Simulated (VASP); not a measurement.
## P2W: the relaxed cell at several levels of theory

Aim: relax P2W at several levels of theory and compare the cells. The starting structure is a measured crystal structure from the Crystallography Open Database. The first relaxation on each setting starts from this cell expanded by 3 % in volume.

Main program and level: VASP 6.6.1; Kohn-Sham DFT with plane waves and PAW; PBEsol, LDA, PBE, PBEsol + D3(BJ), r2SCAN, PBEsol+U (W d 6.2 eV) and LDA+U (W d 6.2 eV).

## Step 1: Set-up

The structure is orthorhombic, space group Cmc2_1 (No. 36). The conventional cell has a = 3.165 Å, b = 11.160 Å, c = 4.973 Å, α = 90.00°, β = 90.00°, γ = 90.00°. Nearest to W lie 7 P at 2.48 to 2.49 Å. P has 1 P at 2.15 Å and 3 W at 2.49 Å nearest. Nearest to P lie 1 P at 2.15 Å and 4 W at 2.48 to 2.49 Å. Farther neighbours are not listed.

As a file:

```cif
data_structure
_symmetry_space_group_name_H-M 'P 1'
_symmetry_Int_Tables_number 1
_cell_length_a 5.8000
_cell_length_b 5.8000
_cell_length_c 4.9732
_cell_angle_alpha 90.000
_cell_angle_beta 90.000
_cell_angle_gamma 148.334
_cell_volume 87.83
loop_
_atom_site_label
_atom_site_type_symbol
_atom_site_fract_x
_atom_site_fract_y
_atom_site_fract_z
_atom_site_occupancy
W1 W 0.09314 0.90686 0.50000 1
W2 W 0.90686 0.09314 0.00000 1
P3 P 0.29800 0.70200 0.30030 1
P4 P 0.70200 0.29800 0.80030 1
P5 P 0.42990 0.57010 0.61670 1
P6 P 0.57010 0.42990 0.11670 1
```

## Step 2: Relaxation with PBEsol

PBEsol restores the gradient expansion of exchange and is tuned for the cells of solids. This run starts from the cell of an earlier relaxation, which isn't shown; the restart sets up the plane waves anew.

The input, INCAR:

```
SYSTEM = P2W
PREC = Accurate
ENCUT = 450
EDIFF = 1E-06
NELM = 100
ISMEAR = 1
SIGMA = 0.15
LREAL = .FALSE.
ALGO = Normal
GGA = PS
NBANDS = 22
LORBIT = 11
LWAVE = .FALSE.
LCHARG = .FALSE.
KPAR = 4
IBRION = 2
NSW = 50
ISIF = 3
EDIFFG = -0.004
```

The input, POSCAR:

```
P2W
1.0
    1.5736427584     -5.5692820866      0.0000000000
    1.5736427584      5.5692820866      0.0000000000
    0.0000000000      0.0000000000      4.9496552062
W P
2 4
Direct
    0.0932360706      0.9067639294      0.5004196639
    0.9067639294      0.0932360706      0.0004196639
    0.2969187769      0.7030812231      0.2994539576
    0.7030812231      0.2969187769      0.7994539576
    0.4297817786      0.5702182214      0.6171263785
    0.5702182214      0.4297817786      0.1171263785
```

The input, KPOINTS:

```
Automatic mesh
0
Gamma
10 10 6
0 0 0
```

Potentials, in the order of the species: W and P (PBE family, release 64).

Started as:

```bash
$ mpirun -np 4 vasp_std
```

What it wrote:

```text
[banner, memory and clock lines left out]
running    4 mpi-ranks, on    1 nodes
 distrk:  each k-point on    1 cores,    4 groups
 distr:  one band on    1 cores,    1 groups

 POSCAR found type information on POSCAR W P
 POSCAR found :  2 types and       6 ions
|                                                                             |
|               ----> ADVICE to this user running VASP <----                  |
|                                                                             |
|     You enforced a specific xc type in the INCAR file but a different       |
|     [... a line on the potential file left out ...]
|     I HOPE YOU KNOW WHAT YOU ARE DOING!                                     |
|                                                                             |

 LDA part: xc-table for (Slater+PW92), standard interpolation
 POSCAR, INCAR and KPOINTS ok, starting setup
 FFT: planning ... GRIDC
 FFT: planning ... GRID_SOFT
 FFT: planning ... GRID
 WAVECAR not read
 entering main loop
       N       E                     dE             d eps       ncg     rms          rms(c)
DAV:   1     0.102147365973E+03    0.10215E+03   -0.12843E+04  5456   0.115E+03
DAV:   2    -0.459869261627E+02   -0.14813E+03   -0.13896E+03  6976   0.252E+02
DAV:   3    -0.553394246518E+02   -0.93525E+01   -0.90055E+01  7544   0.555E+01
DAV:   4    -0.555412437563E+02   -0.20182E+00   -0.20056E+00  7416   0.864E+00
DAV:   5    -0.555455937687E+02   -0.43500E-02   -0.43460E-02  7480   0.117E+00    0.380E+01
DAV:   6    -0.539878482267E+02    0.15577E+01   -0.67785E+00  8378   0.130E+01    0.159E+01
DAV:   7    -0.537448128179E+02    0.24304E+00   -0.12371E+00  7328   0.666E+00    0.914E+00
DAV:   8    -0.536692140516E+02    0.75599E-01   -0.22308E-01  7694   0.304E+00    0.666E-01
DAV:   9    -0.536685871398E+02    0.62691E-03   -0.16865E-02  7134   0.752E-01    0.488E-01
DAV:  10    -0.536683820073E+02    0.20513E-03   -0.15193E-03  6942   0.230E-01    0.237E-01
DAV:  11    -0.536683346922E+02    0.47315E-04   -0.34540E-04  7348   0.106E-01    0.672E-02
DAV:  12    -0.536683395869E+02   -0.48947E-05   -0.61437E-05  6954   0.519E-02    0.184E-02
DAV:  13    -0.536683377047E+02    0.18822E-05   -0.45354E-06  6704   0.126E-02    0.900E-03
DAV:  14    -0.536683370566E+02    0.64802E-06   -0.14010E-06  4912   0.746E-03
   1 F= -.53668337E+02 E0= -.53668033E+02  d E =-.536683E+02
 curvature:   0.00 expect dE= 0.000E+00 dE for cont linesearch  0.000E+00
 trial: gam= 0.00000 g(F)=  0.878E-06 g(S)=  0.302E-05 ort = 0.000E+00 (trialstep = 0.100E+01)
 search vector abs. value=  0.390E-05
 reached required accuracy - stopping structural energy minimisation
```

The job ended after 64 s (4 MPI ranks of AMD EPYC 7R43, shared host; peak memory 1.2 GiB; 4.2 min of CPU time).

Lines that name or quote the potential files are left out of all logs, and their timing lines are given in words.

Parts of OUTCAR (step 2):

```text
ion  position               nearest neighbor table
   1  0.093  0.907  0.500-   5 2.47   5 2.47   3 2.48   6 2.48   6 2.48   4 2.48   4 2.48   2 3.23
                             2 3.23
   2  0.907  0.093  0.000-   6 2.47   6 2.47   4 2.48   5 2.48   5 2.48   3 2.48   3 2.48   1 3.23
                             1 3.23
   3  0.297  0.703  0.299-   5 2.16   1 2.48   2 2.48   2 2.48
   4  0.703  0.297  0.799-   6 2.16   2 2.48   1 2.48   1 2.48
   5  0.430  0.570  0.617-   3 2.16   1 2.47   1 2.47   2 2.48   2 2.48   6 2.93   6 2.93
   6  0.570  0.430  0.117-   4 2.16   2 2.47   2 2.47   1 2.48   1 2.48   5 2.93   5 2.93

  LATTYP: Found a base centered orthorhombic cell.
 ALAT       =     3.1472855168
 B/A-ratio  =     3.5391019066
 C/A-ratio  =     1.5726743506

 Subroutine GETGRP returns: Found  4 space group operations
 (whereof  2 operations were pure point group operations)

The static configuration has the point symmetry C_1h.
 The point group associated with its full space group is C_2v.

 Found    124 irreducible k-points:

   k-points           NKPTS =    124   k-points in BZ     NKDIM =    124   number of bands    NBANDS=     22

   dimension x,y,z NGX =    40 NGY =   40 NGZ =   36
   dimension x,y,z NGXF=    80 NGYF=   80 NGZF=   72

   ENCUT  =  450.0 eV  33.07 Ry    5.75 a.u.  10.01 10.01  8.56*2*pi/ulx,y,z

   NELECT =      32.0000    total number of electrons

 k-points in reciprocal lattice and weights: Automatic mesh
   0.00000000  0.00000000  0.00000000       0.002
   0.10000000  0.00000000  0.00000000       0.007
   0.20000000  0.00000000  0.00000000       0.007
   0.30000000 -0.00000000  0.00000000       0.007
   0.40000000 -0.00000000  0.00000000       0.007
   0.50000000 -0.00000000  0.00000000       0.003
   0.10000000  0.10000000  0.00000000       0.003
   0.20000000  0.10000000  0.00000000       0.007
   0.30000000  0.10000000  0.00000000       0.007
[...]
-0.40000000  0.40000000  0.50000000       0.003
   0.50000000  0.50000000  0.50000000       0.002

 average (electrostatic) potential at core
       1 -36.0391       2 -36.0391       3 -79.6694       4 -79.6694       5 -79.9546
       6 -79.9546

 E-fermi :   9.2858

 k-point     1 :       0.0000    0.0000    0.0000
  band No.  band energies     occupation
    ...
     12       6.7591      2.00000
     13       7.1365      2.00000
     14       7.7407      2.00000
     15       8.0185      2.00000
     16       8.3943      2.00000
     17       9.5835     -0.01682
     18      10.6349     -0.00000
     19      10.6458     -0.00000
     20      11.3103     -0.00000
     21      12.1647     -0.00000
    ...

 k-point     2 :       0.1000    0.0000    0.0000
  band No.  band energies     occupation
    ...
     12       6.7043      2.00000
     13       7.0020      2.00000
     14       7.6673      2.00000
     15       8.1904      2.00000
     16       8.6395      2.00000
     17       9.9639     -0.00000
     18      10.3950     -0.00000
     19      10.9988     -0.00000
     20      11.4053     -0.00000
     21      12.0657     -0.00000
    ...

 k-point     3 :       0.2000    0.0000    0.0000
  band No.  band energies     occupation
    ...
     12       6.4155      2.00000
     13       6.7002      2.00000
     14       7.2697      2.00000
     15       8.3381      2.00000
     16       9.0802      2.06558
     17      10.0841     -0.00000
     18      10.3061     -0.00000
     19      11.4071     -0.00000
     20      11.6945     -0.00000
     21      12.3627      0.00000
    ...

  Total       -0.0026920     -0.0177869     -0.0071952      0.0000000      0.0000000      0.0000000
  in kB       -0.0497137     -0.3284732     -0.1328753      0.0000000      0.0000000      0.0000000
  external PRESSURE =      -0.1703541 kB  Pullay stress =       0.0000000 kB

  energy-cutoff  :      450.00
  volume of cell :       86.76
      direct lattice vectors                 reciprocal lattice vectors
     1.573642758 -5.569282087  0.000000000     0.317734122 -0.089778178  0.000000000
     1.573642758  5.569282087  0.000000000     0.317734122  0.089778178  0.000000000
     0.000000000  0.000000000  4.949655206     0.000000000  0.000000000  0.202034275

 POSITION                                       TOTAL-FORCE (eV/Angst)
 -----------------------------------------------------------------------------------
      1.57364      4.53077      2.47690         0.000000      0.000469      0.000041
      1.57364     -4.53077      0.00208         0.000000     -0.000469      0.000041
      1.57364      2.26203      1.48219         0.000000     -0.000158     -0.001836
      1.57364     -2.26203      3.95702         0.000000      0.000158     -0.001836
      1.57364      0.78213      3.05456         0.000000      0.001503      0.001795
      1.57364     -0.78213      0.57974         0.000000     -0.001503      0.001795
 -----------------------------------------------------------------------------------
    total drift:                               -0.000000      0.000000      0.000629

  FREE ENERGIE OF THE ION-ELECTRON SYSTEM (eV)
  ---------------------------------------------------
  free  energy   TOTEN  =       -53.6683370566 eV

  energy  without entropy=      -53.6674240473  energy(sigma->0) =      -53.66803272

 reached required accuracy - stopping structural energy minimisation

 total charge
# of ion       s       p       d       tot
------------------------------------------
    1        0.562   0.686   4.468   5.716
    2        0.562   0.686   4.468   5.716
    3        1.030   1.454   0.000   2.484
    4        1.030   1.454   0.000   2.484
    5        1.022   1.465   0.000   2.487
    6        1.022   1.465   0.000   2.487
--------------------------------------------------
tot          5.228   7.209   8.936  21.373

[... 3 further parts left out ...]
```

CONTCAR:

```
P2W
   1.00000000000000
     1.5736427583999999   -5.5692820866000003    0.0000000000000000
     1.5736427583999999    5.5692820866000003    0.0000000000000000
     0.0000000000000000    0.0000000000000000    4.9496552062000001
  W               P
     2     4
Direct
     0.0932360705999997    0.9067639294000003    0.5004196638999971
     0.9067639294000003    0.0932360705999997    0.0004196638999971
     0.2969187769000001    0.7030812230999999    0.2994539576000008
     0.7030812230999999    0.2969187769000001    0.7994539576000008
     0.4297817786000024    0.5702182213999976    0.6171263784999965
     0.5702182213999976    0.4297817786000024    0.1171263784999965
```

The PAW data sets were made with PBE, which is usual practice but a small mismatch for other functionals. The data set W keeps the semicore shell frozen, which is cheaper and a little less accurate. The run keeps the 4 symmetry operations of its start, so it cannot find a distortion of lower symmetry.

With PBEsol the relaxed cell holds 14.460 Å³ an atom, -1.22 % against the measured cell, with a = 3.147 Å, b = 11.139 Å and c = 4.950 Å.

## Step 3: Relaxation with LDA

LDA, the lowest rung, knows the local density alone. This run starts from the cell of an earlier relaxation, which isn't shown; the restart sets up the plane waves anew.

INCAR, as its differences from that of step 2:

```diff
@@ -9,3 +9,3 @@
 ALGO = Normal
-GGA = PS
+GGA = CA
 NBANDS = 22
```

The input, POSCAR:

```
P2W
1.0
    1.5663300693     -5.5441014729      0.0000000000
    1.5663300693      5.5441014729      0.0000000000
    0.0000000000      0.0000000000      4.9284827006
W P
2 4
Direct
    0.0932788961      0.9067211039      0.5001476000
    0.9067211039      0.0932788961      0.0001476000
    0.2970848449      0.7029151551      0.2996723415
    0.7029151551      0.2970848449      0.7996723415
    0.4298051250      0.5701948750      0.6171800585
    0.5701948750      0.4298051250      0.1171800585
```

KPOINTS is that of step 2.

Potentials, in the order of the species: W and P (LDA family, release 64).

Started as:

```bash
$ mpirun -np 4 vasp_std
```

What it wrote:

```text
[banner, memory and clock lines left out]
running    4 mpi-ranks, on    1 nodes
[...]
LDA part: xc-table for (Slater(with rela. corr.)+CA(PZ))
 , standard interpolation
 POSCAR, INCAR and KPOINTS ok, starting setup
[...]
entering main loop
       N       E                     dE             d eps       ncg     rms          rms(c)
DAV:   1     0.972572935939E+02    0.97257E+02   -0.12908E+04  5456   0.115E+03
DAV:   2    -0.489106602169E+02   -0.14617E+03   -0.13741E+03  6976   0.235E+02
DAV:   3    -0.572898104590E+02   -0.83792E+01   -0.81294E+01  7512   0.518E+01
DAV:   4    -0.574531158360E+02   -0.16331E+00   -0.16248E+00  7212   0.759E+00
[...]
DAV:  12    -0.555577873199E+02   -0.11436E-05   -0.70852E-05  6882   0.517E-02    0.187E-02
DAV:  13    -0.555577862665E+02    0.10534E-05   -0.41580E-06  6670   0.123E-02    0.111E-02
DAV:  14    -0.555577857696E+02    0.49698E-06   -0.19587E-06  4620   0.832E-03
   1 F= -.55557786E+02 E0= -.55557495E+02  d E =-.555578E+02
[...]
reached required accuracy - stopping structural energy minimisation
```

It took 81 s on 4 MPI ranks; peak memory 1.1 GiB.

OUTCAR, selected parts (step 3):

```text
  Total       -0.0010272     -0.0191407     -0.0040676      0.0000000      0.0000000      0.0000000
  in kB       -0.0192270     -0.3582695     -0.0761364      0.0000000      0.0000000      0.0000000
  external PRESSURE =      -0.1512110 kB  Pullay stress =       0.0000000 kB

 POSITION                                       TOTAL-FORCE (eV/Angst)
 -----------------------------------------------------------------------------------
      1.56633      4.50981      2.46497         0.000000      0.000476      0.000116
      1.56633     -4.50981      0.00073         0.000000     -0.000476      0.000116
      1.56633      2.24996      1.47693         0.000000     -0.000728     -0.001781
      1.56633     -2.24996      3.94117         0.000000      0.000728     -0.001781
      1.56633      0.77834      3.04176         0.000000      0.000746      0.001665
      1.56633     -0.77834      0.57752         0.000000     -0.000746      0.001665
 -----------------------------------------------------------------------------------
    total drift:                               -0.000000     -0.000000      0.000592

  FREE ENERGIE OF THE ION-ELECTRON SYSTEM (eV)
  ---------------------------------------------------
  free  energy   TOTEN  =       -55.5577857696 eV

  energy  without entropy=      -55.5569130273  energy(sigma->0) =      -55.55749486

[... 2 parts as in an earlier step ...]

[... 2 further parts left out ...]
[key lines of the parts left out:]
E-fermi :   9.5070
```

With LDA the relaxed cell holds 14.266 Å³ an atom, -2.54 % against the measured cell, with a = 3.133 Å, b = 11.088 Å and c = 4.928 Å. That is -1.34 % from PBEsol.

## Step 4: Relaxation with PBE

PBE, the usual starting point, adds the gradient of the density.

INCAR, as its differences from that of step 3:

```diff
@@ -9,3 +9,3 @@
 ALGO = Normal
-GGA = CA
+GGA = PE
 NBANDS = 22
```

The input, POSCAR:

```
P2W
1.0
    1.5981188408     -5.6352006229      0.0000000000
    1.5981188408      5.6352006229      0.0000000000
    0.0000000000      0.0000000000      5.0224428065
W P
2 4
Direct
    0.0931400000      0.9068600000      0.5000000000
    0.9068600000      0.0931400000      0.0000000000
    0.2980000000      0.7020000000      0.3003000000
    0.7020000000      0.2980000000      0.8003000000
    0.4299000000      0.5701000000      0.6167000000
    0.5701000000      0.4299000000      0.1167000000
```

KPOINTS is that of step 3.

PAW data sets: W and P (PBE family, release 64).

Started as:

```bash
$ mpirun -np 4 vasp_std
```

What it wrote:

```text
[banner, memory and clock lines left out]
running    4 mpi-ranks, on    1 nodes
[...]
LDA part: xc-table for (Slater+PW92), standard interpolation
 POSCAR, INCAR and KPOINTS ok, starting setup
[...]
entering main loop
       N       E                     dE             d eps       ncg     rms          rms(c)
DAV:   1     0.104035420742E+03    0.10404E+03   -0.12804E+04  5456   0.115E+03
DAV:   2    -0.422750355394E+02   -0.14631E+03   -0.13761E+03  6948   0.246E+02
DAV:   3    -0.517620624185E+02   -0.94870E+01   -0.91172E+01  7736   0.555E+01
DAV:   4    -0.519539377838E+02   -0.19188E+00   -0.19040E+00  7298   0.825E+00
[...]
DAV:  12    -0.499035116153E+02   -0.94541E-05   -0.63477E-05  6910   0.521E-02    0.199E-02
DAV:  13    -0.499035094135E+02    0.22018E-05   -0.58640E-06  6904   0.134E-02    0.891E-03
DAV:  14    -0.499035087464E+02    0.66709E-06   -0.17095E-06  5202   0.812E-03
   1 F= -.49903509E+02 E0= -.49902966E+02  d E =-.499035E+02
[... from here on, the cycles between the ionic steps are left out ...]
   2 F= -.49869191E+02 E0= -.49868734E+02  d E =0.343174E-01
   3 F= -.49918021E+02 E0= -.49917507E+02  d E =-.145127E-01
   4 F= -.49918020E+02 E0= -.49917506E+02  d E =-.145111E-01
   5 F= -.49918176E+02 E0= -.49917682E+02  d E =-.155966E-03
   6 F= -.49918177E+02 E0= -.49917682E+02  d E =-.157304E-03
   7 F= -.49918182E+02 E0= -.49917683E+02  d E =-.483557E-05
   8 F= -.49918188E+02 E0= -.49917691E+02  d E =-.110115E-04
   9 F= -.49918194E+02 E0= -.49917696E+02  d E =-.581320E-05
  10 F= -.49918194E+02 E0= -.49917696E+02  d E =-.603298E-05
[...]
reached required accuracy - stopping structural energy minimisation
```

Run time: 5.5 min. Hardware: 4 MPI ranks; peak memory 1.4 GiB.

From OUTCAR (step 4):

```text
  Total       -0.0088997      0.0158912      0.0056188      0.0000000      0.0000000      0.0000000
  in kB       -0.1600488      0.2857814      0.1010458      0.0000000      0.0000000      0.0000000
  external PRESSURE =       0.0755928 kB  Pullay stress =       0.0000000 kB

 POSITION                                       TOTAL-FORCE (eV/Angst)
 -----------------------------------------------------------------------------------
      1.59118      4.55775      2.49725         0.000000      0.001560     -0.001694
      1.59118     -4.55775      4.99494         0.000000     -0.001560     -0.001694
      1.59118      2.26279      1.49862         0.000000     -0.000423      0.000456
      1.59118     -2.26279      3.99631         0.000000      0.000423      0.000456
      1.59118      0.78219      3.08258         0.000000     -0.003677      0.001238
      1.59118     -0.78219      0.58489         0.000000      0.003677      0.001238
 -----------------------------------------------------------------------------------
    total drift:                               -0.000000     -0.000000     -0.000045

  FREE ENERGIE OF THE ION-ELECTRON SYSTEM (eV)
  ---------------------------------------------------
  free  energy   TOTEN  =       -49.9181941948 eV

  energy  without entropy=      -49.9166995261  energy(sigma->0) =      -49.91769597

[... 2 parts as in an earlier step ...]

[... 2 further parts left out ...]
[key lines of the parts left out:]
E-fermi :   9.0549
```

Logs of long relaxations may skip ionic steps without a mark.

With PBE the relaxed cell holds 14.848 Å³ an atom, +1.44 % against the measured cell, with a = 3.182 Å, b = 11.208 Å and c = 4.995 Å. That is +2.69 % from PBEsol.

(Continued in part 2 of 2.)

[Lines on the potential files, build, host, timing and source positions are cut from VASP's logs without a mark.]

[Logs are printed without paths, hosts, clocks, repeated set-up lines and the standing remarks that a program may print on its own settings, such as how far it seeks lower states.]

[Hosts, paths, dates, database ids (printed as entryN), source tags and the programs' standing remarks are cut or masked in the printed files.]
